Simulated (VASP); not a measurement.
# Ba2HN (R-3m) in VASP: a series of runs

Runs on Ba2HN. Level: PBE. Tasks: single point.

Program: VASP 6.6.1. These are calculated values, not measurements. Logs are shortened: lines on timing, memory, paths and dates and some standing lists are left out, and cuts for length are marked.

## (1) The crystal as given

The structure is trigonal, space group R-3m (No. 166). The conventional cell has a = 4.026 Å, b = 4.026 Å, c = 20.493 Å, α = 90.00°, β = 90.00°, γ = 120.00°. Ba (site symmetry 3m) has 3 N at 2.77 Å and 3 H at 3.01 Å as nearest neighbours. N (site symmetry -3m) is surrounded by 6 Ba at 2.77 Å. H (site symmetry -3m) is surrounded by 6 Ba at 3.01 Å.

## (2) Single point, PBE

Contents of INCAR:

```
SYSTEM = Ba2HN
PREC     = Accurate       ! precision mode
ENCUT    = 800            ! plane-wave cutoff, eV
EDIFF    = 1E-6           ! SCF threshold, eV
ISMEAR   = 0              ! smearing method
SIGMA    = 0.05           ! smearing width, eV
LREAL    = .FALSE.        ! projectors in reciprocal space
LASPH    = .TRUE.         ! aspherical terms in the spheres
NELM     = 100            ! most SCF steps
ALGO     = Normal         ! electronic algorithm
ISIF     = 2              ! what is computed and relaxed
LWAVE    = .FALSE.        ! write WAVECAR
LCHARG   = .FALSE.        ! write CHGCAR
GGA      = PE             ! functional
NBANDS   = 21             ! bands
ADDGRID  = .FALSE.
```

Contents of KPOINTS:

```
Automatic mesh
0
G
  5 5 5
  0 0 0
```

Contents of POSCAR:

```
Ba2HN
1.0
    2.0130000000      1.1622060919      6.8310000000
   -2.0130000000      1.1622060919      6.8310000000
    0.0000000000     -2.3244121838      6.8310000000
Ba N H
2 1 1
Direct
    0.7599600000      0.7599600000      0.7599600000
    0.2400400000      0.2400400000      0.2400400000
    0.5000000000      0.5000000000      0.5000000000
    0.0000000000      0.0000000000      0.0000000000
```

Potentials or basis: VASP PAW PBE potentials, release 64 (Ba_sv, N_h, H_h).

On the command line:

```sh
$ cat potpaw_PBE.64/Ba_sv/POTCAR potpaw_PBE.64/N_h/POTCAR potpaw_PBE.64/H_h/POTCAR > POTCAR
$ mpirun -np 1 vasp_std > vasp.out
```

OUTCAR:

```text
SYSTEM = Ba2HN
   PREC = Accurate
   ENCUT = 800
   EDIFF = 1E-6
   ISMEAR = 0
   LREAL = .FALSE.
   LASPH = .TRUE.
   NELM = 100
   ISIF = 2
   GGA = PE

 Found     19 irreducible k-points:

 Following reciprocal coordinates:
            Coordinates               Weight
  0.000000  0.000000  0.000000      1.000000
  0.200000  0.000000  0.000000      6.000000
  0.400000 -0.000000  0.000000      6.000000
  0.200000  0.200000  0.000000      6.000000
  0.400000  0.200000 -0.000000     12.000000
 -0.400000  0.200000 -0.000000     12.000000
   k-points           NKPTS =     19   k-points in BZ     NKDIM =     19   number of bands    NBANDS=     21
   number of dos      NEDOS =    301   number of ions     NIONS =      4
   total plane-waves  NPLWV = 343000
   dimension x,y,z NGX =    70 NGY =   70 NGZ =   70
   dimension x,y,z NGXF=   140 NGYF=  140 NGZF=  140
   ions per type =               2   1   1
   NGX,Y,Z   is equivalent  to a cutoff of  16.13, 16.13, 16.13 a.u.
   NGXF,Y,Z  is equivalent  to a cutoff of  32.26, 32.26, 32.26 a.u.
 SYSTEM =  Ba2HN
   PREC   = accura    normal or accurate (medium, high low for compatibility)
   ISTART =      0    job   : 0-new  1-cont  2-samecut
   ICHARG =      2    charge: 1-file 2-atom 10-const
   ISPIN  =      1    spin polarized calculation?
   LNONCOLLINEAR =      F non collinear calculations
   LSORBIT =      F    spin-orbit coupling
   LASPH  =      T    aspherical Exc in radial PAW
   ENCUT  =  800.0 eV  58.80 Ry    7.67 a.u.  16.64 16.64 16.64*2*pi/ulx,y,z
   NELM   =    100;   NELMIN=  2; NELMDL= -5     # of ELM steps
   EDIFF  = 0.1E-05   stopping-criterion for ELM
   LREAL  =      F    real-space projection
   EDIFFG = 0.1E-04   stopping-criterion for IOM
   NSW    =      0    number of steps for IOM
   IBRION =     -1    ionic relax: 0-MD 1-quasi-New 2-CG
   NFREE  =      0    steps in history (QN), initial steepest desc. (CG)
   ISIF   =      2    stress and relaxation
   ISYM   =      2    0-nonsym 1-usesym 2-fastsym
   POTIM  = 0.5000    time-step for ionic-motion
   TEBEG  =    0.0;   TEEND  =   0.0 temperature during run
   PSTRESS=    0.0 pullay stress
   NELECT =      26.0000    total number of electrons
   NUPDOWN=      -1.0000    fix difference up-down
   EMIN   =  10.00;   EMAX   =-10.00  energy-range for DOS
   EFERMI =   0.00;   METHOD = LEGACY
   ISMEAR =     0;   SIGMA  =   0.05  broadening in eV -4-tet -1-fermi 0-gaus
   EFERMI_NEDOS =   21; number of points for ismear=-14 and -15
   IALGO  =     38    algorithm
   IMIX   =      4    mixing-type and parameters
     AMIX     =   0.40;   BMIX     =  1.00
     AMIX_MAG =   1.60;   BMIX_MAG =  1.00
  volume/ion in A,a.u.               =      23.97       161.77
  Fermi-wavevector in a.u.,A,eV,Ry     =   1.059608  2.002368 15.276194  1.122769
  Thomas-Fermi vector in A             =   2.194959
   LORBIT       =      0    0 simple, 1 ext, 2 COOP (PROOUT), +10 PAW based schemes
   GGA     = PE    functional components
   LHFCALC =     F    Hartree Fock is set to
   AEXX    =    0.0000 exact exchange contribution
   IVDW    =     0    specifies the selected vdW correction
   LEPSILON=     F    determine dielectric tensor
   LRPA    =     F    only Hartree local field effects (RPA)
 non-spin polarized calculation
 Gauss-broadening in eV      SIGMA  =   0.05
  energy-cutoff  :      800.00
  volume of cell :       95.89
 maximum number of plane-waves:      4952
 NGX is ok and might be reduce to    70
   NGX = 33   NGY = 33   NGZ = 33

 number of electron      26.0000000 magnetization

 Free energy of the ion-electron system (eV)
  ---------------------------------------------------
  ext. energy  EPLUGINS =         0.00000000
  ---------------------------------------------------
  free energy    TOTEN  =       -17.40478538 eV

  energy without entropy =      -17.40478538  energy(sigma->0) =      -17.40478538

 E-fermi :   2.2726     XC(G=0):  -8.8101

 val. band max:        2.0385947415   @ k =  -0.4000   0.4000   0.2000
 cond. band min:       3.3203619086   @ k =   0.4000   0.4000   0.0000
 fundamental gap:      1.2817671670
 Fermi energy:         2.2725958242

 k-point     1 :       0.0000    0.0000    0.0000
  band No.  band energies     occupation
      1     -24.8914      2.00000
      2     -24.7175      2.00000
      3     -11.3681      2.00000
      4      -9.6820      2.00000
      5      -9.6820      2.00000
      6      -9.5984      2.00000
      7      -9.5569      2.00000
      8      -9.5569      2.00000
      9      -7.8815      2.00000
     10      -0.7937      2.00000
     11       0.6247      2.00000
     12       1.4917      2.00000
     13       1.4917      2.00000
     14       5.4170      0.00000
     15       5.4835      0.00000
     16       5.6632      0.00000
     17       5.6632      0.00000
     18       6.6920      0.00000
     19       7.4100      0.00000
     20       7.4101      0.00000
     21       7.6625      0.00000

 k-point     2 :       0.2000    0.0000    0.0000
  band No.  band energies     occupation
      1     -24.8387      2.00000
      2     -24.6961      2.00000
      3     -11.2630      2.00000
      4     -10.1314      2.00000
      5      -9.9631      2.00000
      6      -9.7913      2.00000
      7      -9.6267      2.00000
      8      -9.6098      2.00000
      9      -7.6882      2.00000
     10      -0.7414      2.00000
     11       1.1391      2.00000
     12       1.6496      2.00000
     13       1.7522      2.00000
     14       4.4835      0.00000
     15       5.0009      0.00000
     16       5.6509      0.00000
     17       6.0798      0.00000
     18       6.5081      0.00000
     19       6.8108      0.00000
     20       7.5666      0.00000
     21       8.4092      0.00000

 k-point     3 :       0.4000   -0.0000    0.0000
  band No.  band energies     occupation
      1     -24.7389      2.00000
      2     -24.6737      2.00000
      3     -11.3463      2.00000
      4     -10.5592      2.00000
      5     -10.1708      2.00000
      6      -9.9468      2.00000
      7      -9.7978      2.00000
      8      -9.7062      2.00000
      9      -7.7388      2.00000
     10      -0.4352      2.00000
     11       1.3843      2.00000
     12       1.8000      2.00000
     13       1.9315      2.00000
     14       3.6622      0.00000
     15       4.7364      0.00000
     16       5.5799      0.00000
     17       6.5083      0.00000
     18       6.7972      0.00000
     19       7.8136      0.00000
     20       8.4163      0.00000
     21       8.8331      0.00000

 k-point     4 :       0.2000    0.2000    0.0000
  band No.  band energies     occupation
      1     -24.8370      2.00000
      2     -24.6978      2.00000
      3     -11.2533      2.00000
      4     -10.1980      2.00000
      5      -9.9116      2.00000
      6      -9.8093      2.00000
      7      -9.6198      2.00000
      8      -9.5904      2.00000
      9      -7.6853      2.00000
     10      -0.8224      2.00000
     11       1.2505      2.00000
     12       1.6549      2.00000
     13       1.8321      2.00000
     14       4.1888      0.00000
     15       5.0476      0.00000
     16       5.9877      0.00000
     17       6.1219      0.00000
     18       6.3266      0.00000
     19       6.4162      0.00000
     20       7.1312      0.00000
     21       8.6648      0.00000

 k-point     5 :       0.4000    0.2000   -0.0000
  band No.  band energies     occupation
      1     -24.7605      2.00000
      2     -24.6757      2.00000
      3     -11.2586      2.00000
      4     -10.4406      2.00000
      5     -10.2494      2.00000
      6      -9.9137      2.00000
      7      -9.8528      2.00000
      8      -9.6667      2.00000
      9      -7.6573      2.00000
     10      -0.4721      2.00000
     11       1.5475      2.00000
     12       1.5883      2.00000
     13       1.9173      2.00000
     14       4.0561      0.00000
     15       4.5769      0.00000
     16       5.0546      0.00000
     17       6.5188      0.00000
     18       6.9603      0.00000
     19       7.8329      0.00000
     20       8.2418      0.00000
     21       9.0518      0.00000

 k-point     6 :      -0.4000    0.2000   -0.0000
  band No.  band energies     occupation
      1     -24.6998      2.00000
      2     -24.6745      2.00000
      3     -11.3187      2.00000
      4     -10.5535      2.00000
      5     -10.3162      2.00000
      6     -10.1184      2.00000
      7      -9.8625      2.00000
      8      -9.7892      2.00000
      9      -7.6739      2.00000
     10      -0.2964      2.00000
     11       1.5193      2.00000
     12       1.7275      2.00000
     13       2.0200      2.00000
     14       3.9990      0.00000
     15       4.5619      0.00000
     16       5.0927      0.00000
     17       6.4415      0.00000
     18       7.3106      0.00000
     19       8.0657      0.00000
     20       8.6476      0.00000
     21       9.0879      0.00000

 [... further k-points ...]

------------------------ aborting loop because EDIFF is reached ----------------------------------------

  FORCE on cell =-STRESS in cart. coord.  units (eV):
  Direction    XX          YY          ZZ          XY          YZ          ZX
  --------------------------------------------------------------------------------------
  -------------------------------------------------------------------------------------
  Total        0.5516133      0.5516133      0.7169843     -0.0000000      0.0000000      0.0000000
  in kB        9.2168572      9.2168572     11.9800263     -0.0000000      0.0000000      0.0000000
  external PRESSURE =      10.1379136 kB  Pullay stress =       0.0000000 kB

 VOLUME and BASIS-vectors are now :
 -----------------------------------------------------------------------------
  energy-cutoff  :      800.00
  volume of cell :       95.89
      direct lattice vectors                 reciprocal lattice vectors
     2.013000000  1.162206092  6.831000000     0.248385494  0.143405432  0.048797150
    -2.013000000  1.162206092  6.831000000    -0.248385494  0.143405432  0.048797150
     0.000000000 -2.324412184  6.831000000     0.000000000 -0.286810864  0.048797150

 POSITION                                       TOTAL-FORCE (eV/Angst)
 -----------------------------------------------------------------------------------
      0.00000      0.00000     15.57386         0.000000     -0.000000     -0.090845
      0.00000      0.00000      4.91914         0.000000      0.000000      0.090845
      0.00000      0.00000     10.24650        -0.000000      0.000000      0.000000
      0.00000      0.00000      0.00000         0.000000     -0.000000      0.000000
 -----------------------------------------------------------------------------------
    total drift:                                0.000000     -0.000000      0.000000

  FREE ENERGIE OF THE ION-ELECTRON SYSTEM (eV)
  ---------------------------------------------------
  free  energy   TOTEN  =       -17.4047853785 eV

  energy  without entropy=      -17.4047853785  energy(sigma->0) =      -17.40478538
```

It took 3.1 min on 1 thread of Intel Xeon Platinum 8559C (Emerald Rapids), shared host; peak memory 0.69 GiB.

The run converged, but some of its settings lie outside the range that counts as converged, so its numbers aren't taken as properties of the crystal.

What came out:

```yaml
Free_energy: -17.4048 eV
Largest_force: 0.091 eV/Å
Band_gap_on_the_k_mesh: 1.28 eV, indirect (least direct gap 1.36 eV)
```

Caveat: the cutoff is under 1.25 times the usual one of these potentials, so pressure, stress and relaxed cells hold a basis-set (Pulay) error; spin-orbit coupling is left out, which moves the levels of the heavy elements; an odd mesh through Γ misses points on the zone boundary, where band edges often lie.

(Continued in part 2 of 2.)
